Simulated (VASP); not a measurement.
# LiMnF3 (R-3) in VASP: electric field gradients with r2SCAN

Aim: the electric field gradients of LiMnF3 with r2SCAN.

Program: VASP 6.6.1. These are calculated values, not measurements. Logs are shortened: lines on timing, memory, paths and dates and some standing lists are left out, and cuts for length are marked.

### 1 The structure

It takes space group R-3 (No. 148, trigonal). Conventional cell: a = 5.370 Å, b = 5.370 Å, c = 14.214 Å, α = 90.00°, β = 90.00°, γ = 120.00°. Mn (site symmetry 3) is surrounded by 6 F at 2.09 to 2.19 Å. F (site symmetry 1) is surrounded by 2 Li at 2.04 to 2.24 Å and 2 Mn at 2.09 to 2.19 Å. Li (site symmetry 3) has 6 F at 2.04 to 2.24 Å as nearest neighbours.

The cell comes from a database or a generator and needn't be the stable form of this composition.

### 2 Electric field gradients, r2SCAN, collinear spin, typed start

Contents of POSCAR:

```
LiMnF3
1.0
    2.6850085914      1.5501904330      4.7379608915
   -2.6850085914      1.5501904330      4.7379608915
    0.0000000000     -3.1003808660      4.7379608915
Mn F Li
2 6 2
Direct
    0.3542422693      0.3542422693      0.3542422693
    0.6457577307      0.6457577307      0.6457577307
    0.7546789429      0.4432161562      0.0493467185
    0.9506532815      0.2453210571      0.5567838438
    0.5567838438      0.9506532815      0.2453210571
    0.4432161562      0.0493467185      0.7546789429
    0.0493467185      0.7546789429      0.4432161562
    0.2453210571      0.5567838438      0.9506532815
    0.8575543805      0.8575543805      0.8575543805
    0.1424456195      0.1424456195      0.1424456195
```

Contents of INCAR.step1:

```
PREC = Accurate ; ENCUT = 520
ISMEAR = -1 ; SIGMA = 0.02
LREAL = F ; LASPH = T
NELM = 150 ; ISPIN = 2
MAGMOM = 5 5 0 0 0 0 0 0 0 0 ; LMAXMIX = 4
NBANDS = 52 ; GGA = PE
ALGO = Normal ; EDIFF = 1E-4
LWAVE = T ; LCHARG = F
KPAR = 4
```

Contents of INCAR.step2:

```
PREC = Accurate ; ENCUT = 520
EDIFF = 1E-8 ; ISMEAR = -1
SIGMA = 0.02 ; LREAL = F
LASPH = T ; NELM = 150
ALGO = Normal ; ISIF = 2
LWAVE = F ; LCHARG = F
ISPIN = 2 ; MAGMOM = 5 5 0 0 0 0 0 0 0 0
LORBIT = 11 ; LMAXMIX = 4
METAGGA = R2SCAN ; LMIXTAU = T
LEFG = T ; NBANDS = 52
ISTART = 1 ; KPAR = 4
```

Contents of KPOINTS:

```
regular mesh
0
Gamma
  6 6 6
```

Potentials or basis: VASP PAW PBE potentials, release 64 (Mn_pv, F, Li_sv).

Started as:

```sh
> cat potpaw_PBE.64/Mn_pv/POTCAR potpaw_PBE.64/F/POTCAR potpaw_PBE.64/Li_sv/POTCAR > POTCAR
> cp INCAR.step1 INCAR
> mpirun -np 4 vasp_std > vasp.out
> cp INCAR.step2 INCAR
> mpirun -np 4 vasp_std > vasp.out
```

OUTCAR:

```text
PREC = Accurate
   ENCUT = 520
   EDIFF = 1E-8
   ISMEAR = -1
   LREAL = F
   LASPH = T
   NELM = 150
   ISIF = 2
   ISPIN = 2
   LORBIT = 11
   METAGGA = R2SCAN
   ISTART = 1

 ion  position               nearest neighbor table
   1  0.354  0.354  0.354-   3 2.09   6 2.09   7 2.09   4 2.19   8 2.19   5 2.19   2 3.16   2 3.16
                             2 3.16
   2  0.646  0.646  0.646-   8 2.09   5 2.09   4 2.09   7 2.19   3 2.19   6 2.19   1 3.16   1 3.16
                             1 3.16
   3  0.755  0.443  0.049-  10 2.04   1 2.09   2 2.19   9 2.24
   4  0.951  0.245  0.557-   9 2.04   2 2.09   1 2.19  10 2.24
   5  0.557  0.951  0.245-   9 2.04   2 2.09   1 2.19  10 2.24
   6  0.443  0.049  0.755-  10 2.04   1 2.09   2 2.19   9 2.24
   7  0.049  0.755  0.443-  10 2.04   1 2.09   2 2.19   9 2.24
   8  0.245  0.557  0.951-   9 2.04   2 2.09   1 2.19  10 2.24
   9  0.858  0.858  0.858-   4 2.04   5 2.04   8 2.04   7 2.24   3 2.24   6 2.24
  10  0.142  0.142  0.142-   7 2.04   6 2.04   3 2.04   4 2.24   8 2.24   5 2.24

  LATTYP: Found a trigonal (rhomboedric) cell.
 ALAT       =     5.6622111338
 COS(alpha) =     0.5502727159

  Lattice vectors:

 A1 = (   2.6850085914,   1.5501904330,   4.7379608915)
 A2 = (  -2.6850085914,   1.5501904330,   4.7379608915)
 A3 = (   0.0000000000,  -3.1003808660,   4.7379608915)

Analysis of symmetry for initial positions (statically):
=====================================================================
 Subroutine PRICEL returns:
 Original cell was already a primitive cell.

 Routine SETGRP: Setting up the symmetry group for a
 trigonal (rhombohedral) supercell.

 Subroutine GETGRP returns: Found  6 space group operations
 (whereof  6 operations were pure point group operations)
 out of a pool of 12 trial point group operations.

The static configuration has the point symmetry S_6 .

Analysis of symmetry for dynamics (positions and initial velocities):
=====================================================================
 Subroutine PRICEL returns:
 Original cell was already a primitive cell.

 Routine SETGRP: Setting up the symmetry group for a
 trigonal (rhombohedral) supercell.

 Subroutine GETGRP returns: Found  6 space group operations
 (whereof  6 operations were pure point group operations)
 out of a pool of 12 trial point group operations.

The dynamic configuration has the point symmetry S_6 .

Analysis of structural, dynamic, and magnetic symmetry:
[... 2717 lines left out ...]
      0.00000      0.00000     12.18918         0.000000     -0.000000      0.055514
      0.00000      0.00000      2.02471         0.000000     -0.000000     -0.055514
 -----------------------------------------------------------------------------------
    total drift:                               -0.000000     -0.000000      0.000000

  FREE ENERGIE OF THE ION-ELECTRON SYSTEM (eV)
  ---------------------------------------------------
  free  energy   TOTEN  =       -82.6777184623 eV

  energy  without entropy=      -82.6777184623  energy(sigma->0) =      -82.67771846

 Electric field gradients (V/A^2)
---------------------------------------------------------------------
 ion       V_xx      V_yy      V_zz      V_xy      V_xz      V_yz
---------------------------------------------------------------------
   1      -8.411    -8.411    16.821    -0.000     0.000    -0.000
   2      -8.411    -8.411    16.821    -0.000     0.000    -0.000
   3     -13.222    19.897    -6.674     4.310    27.046     2.939
   4      15.349    -8.675    -6.674    12.186   -16.068    21.953
   5       7.885    -1.210    -6.674   -16.496   -10.977   -24.892
   6       7.885    -1.210    -6.674   -16.496   -10.977   -24.892
   7      15.349    -8.675    -6.674    12.186   -16.068    21.953
   8     -13.222    19.897    -6.674     4.310    27.046     2.939
   9      -0.233    -0.233     0.466     0.000    -0.000     0.000
  10      -0.233    -0.233     0.466     0.000    -0.000     0.000
---------------------------------------------------------------------

 Electric field gradients after diagonalization (V/A^2)
 (convention: |V_zz| > |V_xx| > |V_yy|)
----------------------------------------------------------------------
 ion       V_xx      V_yy      V_zz     asymmetry (V_yy - V_xx)/ V_zz
----------------------------------------------------------------------
   1      -8.411    -8.411    16.821       0.000
   2      -8.411    -8.411    16.821       0.000
   3      23.835    13.385   -37.220       0.281
   4      23.835    13.385   -37.220       0.281
   5      23.835    13.385   -37.220       0.281
   6      23.835    13.385   -37.220       0.281
   7      23.835    13.385   -37.220       0.281
   8      23.835    13.385   -37.220       0.281
   9      -0.233    -0.233     0.466       0.000
  10      -0.233    -0.233     0.466       0.000
----------------------------------------------------------------------

           NMR quadrupolar parameters

 Cq : quadrupolar parameter    Cq=e*Q*V_zz/h
 eta: asymmetry parameters     (V_yy - V_xx)/ V_zz
 Q  : nuclear electric quadrupole moment in mb (millibarn)
----------------------------------------------------------------------
 ion       Cq(MHz)       eta       Q (mb)
----------------------------------------------------------------------
   1       0.041       0.000       1.000
   2       0.041       0.000       1.000
   3      -0.090       0.281       1.000
   4      -0.090       0.281       1.000
   5      -0.090       0.281       1.000
   6      -0.090       0.281       1.000
   7      -0.090       0.281       1.000
   8      -0.090       0.281       1.000
   9       0.001       0.000       1.000
  10       0.001       0.000       1.000
----------------------------------------------------------------------

 total charge

# of ion       s       p       d       tot
------------------------------------------
    1        0.166   6.140   4.946  11.251
    2        0.166   6.140   4.946  11.251
    3        1.736   4.393   0.000   6.129
    4        1.736   4.393   0.000   6.129
    5        1.736   4.393   0.000   6.129
    6        1.736   4.393   0.000   6.129
    7        1.736   4.393   0.000   6.129
    8        1.736   4.393   0.000   6.129
    9        2.003   0.010   0.000   2.013
   10        2.003   0.010   0.000   2.013
--------------------------------------------------
tot         14.754  38.656   9.891  63.301

 magnetization (x)

# of ion       s       p       d       tot
------------------------------------------
    1        0.017   0.019   4.574   4.610
    2        0.017   0.019   4.574   4.610
    3        0.005   0.054   0.000   0.059
    4        0.005   0.054   0.000   0.059
    5        0.005   0.054   0.000   0.059
    6        0.005   0.054   0.000   0.059
    7        0.005   0.054   0.000   0.059
    8        0.005   0.054   0.000   0.059
    9        0.000   0.000   0.000   0.001
   10        0.000   0.000   0.000   0.001
--------------------------------------------------
tot          0.067   0.363   9.149   9.578
```

OUTCAR.step1:

```text
PREC = Accurate
   ENCUT = 520
   ISMEAR = -1
   LREAL = F
   LASPH = T
[... 2773 lines left out ...]
     -1.89382     -0.12775      5.90938        -0.043956      0.075570      0.121834
     -0.83628     -1.70397      8.30450        -0.087423     -0.000282     -0.121834
      0.00000      0.00000     12.18918         0.000000      0.000000      0.006394
      0.00000      0.00000      2.02471         0.000000      0.000000     -0.006394
 -----------------------------------------------------------------------------------
    total drift:                               -0.000000     -0.000000      0.000000

  FREE ENERGIE OF THE ION-ELECTRON SYSTEM (eV)
  ---------------------------------------------------
  free  energy   TOTEN  =       -58.3246633586 eV

  energy  without entropy=      -58.3246633586  energy(sigma->0) =      -58.32466336
```

Wall time 13 min (4 MPI ranks of Intel Xeon Platinum 8488C (Sapphire Rapids), shared host); peak memory 0.58 GiB.

Results:

```
Free energy                                           : -82.6777 eV
Largest force                                         : 0.060 eV/Å
Band gap on the k mesh                                : 3.16 eV, indirect (least direct gap 3.24 eV)
Net moment                                            : 10.00 μB per cell
Site moments                                          : Mn +4.61; F +0.06; Li +0.00 μB
Valence electrons inside the program's atomic spheres : Mn 11.25; F 6.13; Li 2.01
```

Forces in eV/Å, atoms in the order of the input:
```
Mn   0.000  0.000 -0.006
Mn   0.000  0.000  0.006
F    0.034  0.024  0.044
F    0.037 -0.017 -0.044
F   -0.004  0.041 -0.044
F    0.004 -0.041  0.044
F   -0.037  0.017  0.044
F   -0.034 -0.024 -0.044
Li   0.000  0.000  0.056
Li   0.000  0.000 -0.056
```

Electric field gradients, principal values (V/Å²):
```
 atom     Vxx     Vyy      Vzz
 1 Mn  -8.411  -8.411   16.821
 2 Mn  -8.411  -8.411   16.821
  3 F  13.385  23.835  -37.220
  4 F  13.385  23.835  -37.220
  5 F  13.385  23.835  -37.220
  6 F  13.385  23.835  -37.220
  7 F  13.385  23.835  -37.220
  8 F  13.385  23.835  -37.220
 9 Li  -0.233  -0.233    0.466
10 Li  -0.233  -0.233    0.466
```

Caveat: the PAW data sets were made with another functional, which shifts forces and pressure a little. r2SCAN opens gaps a little over a GGA but as a rule still falls short of measured ones.
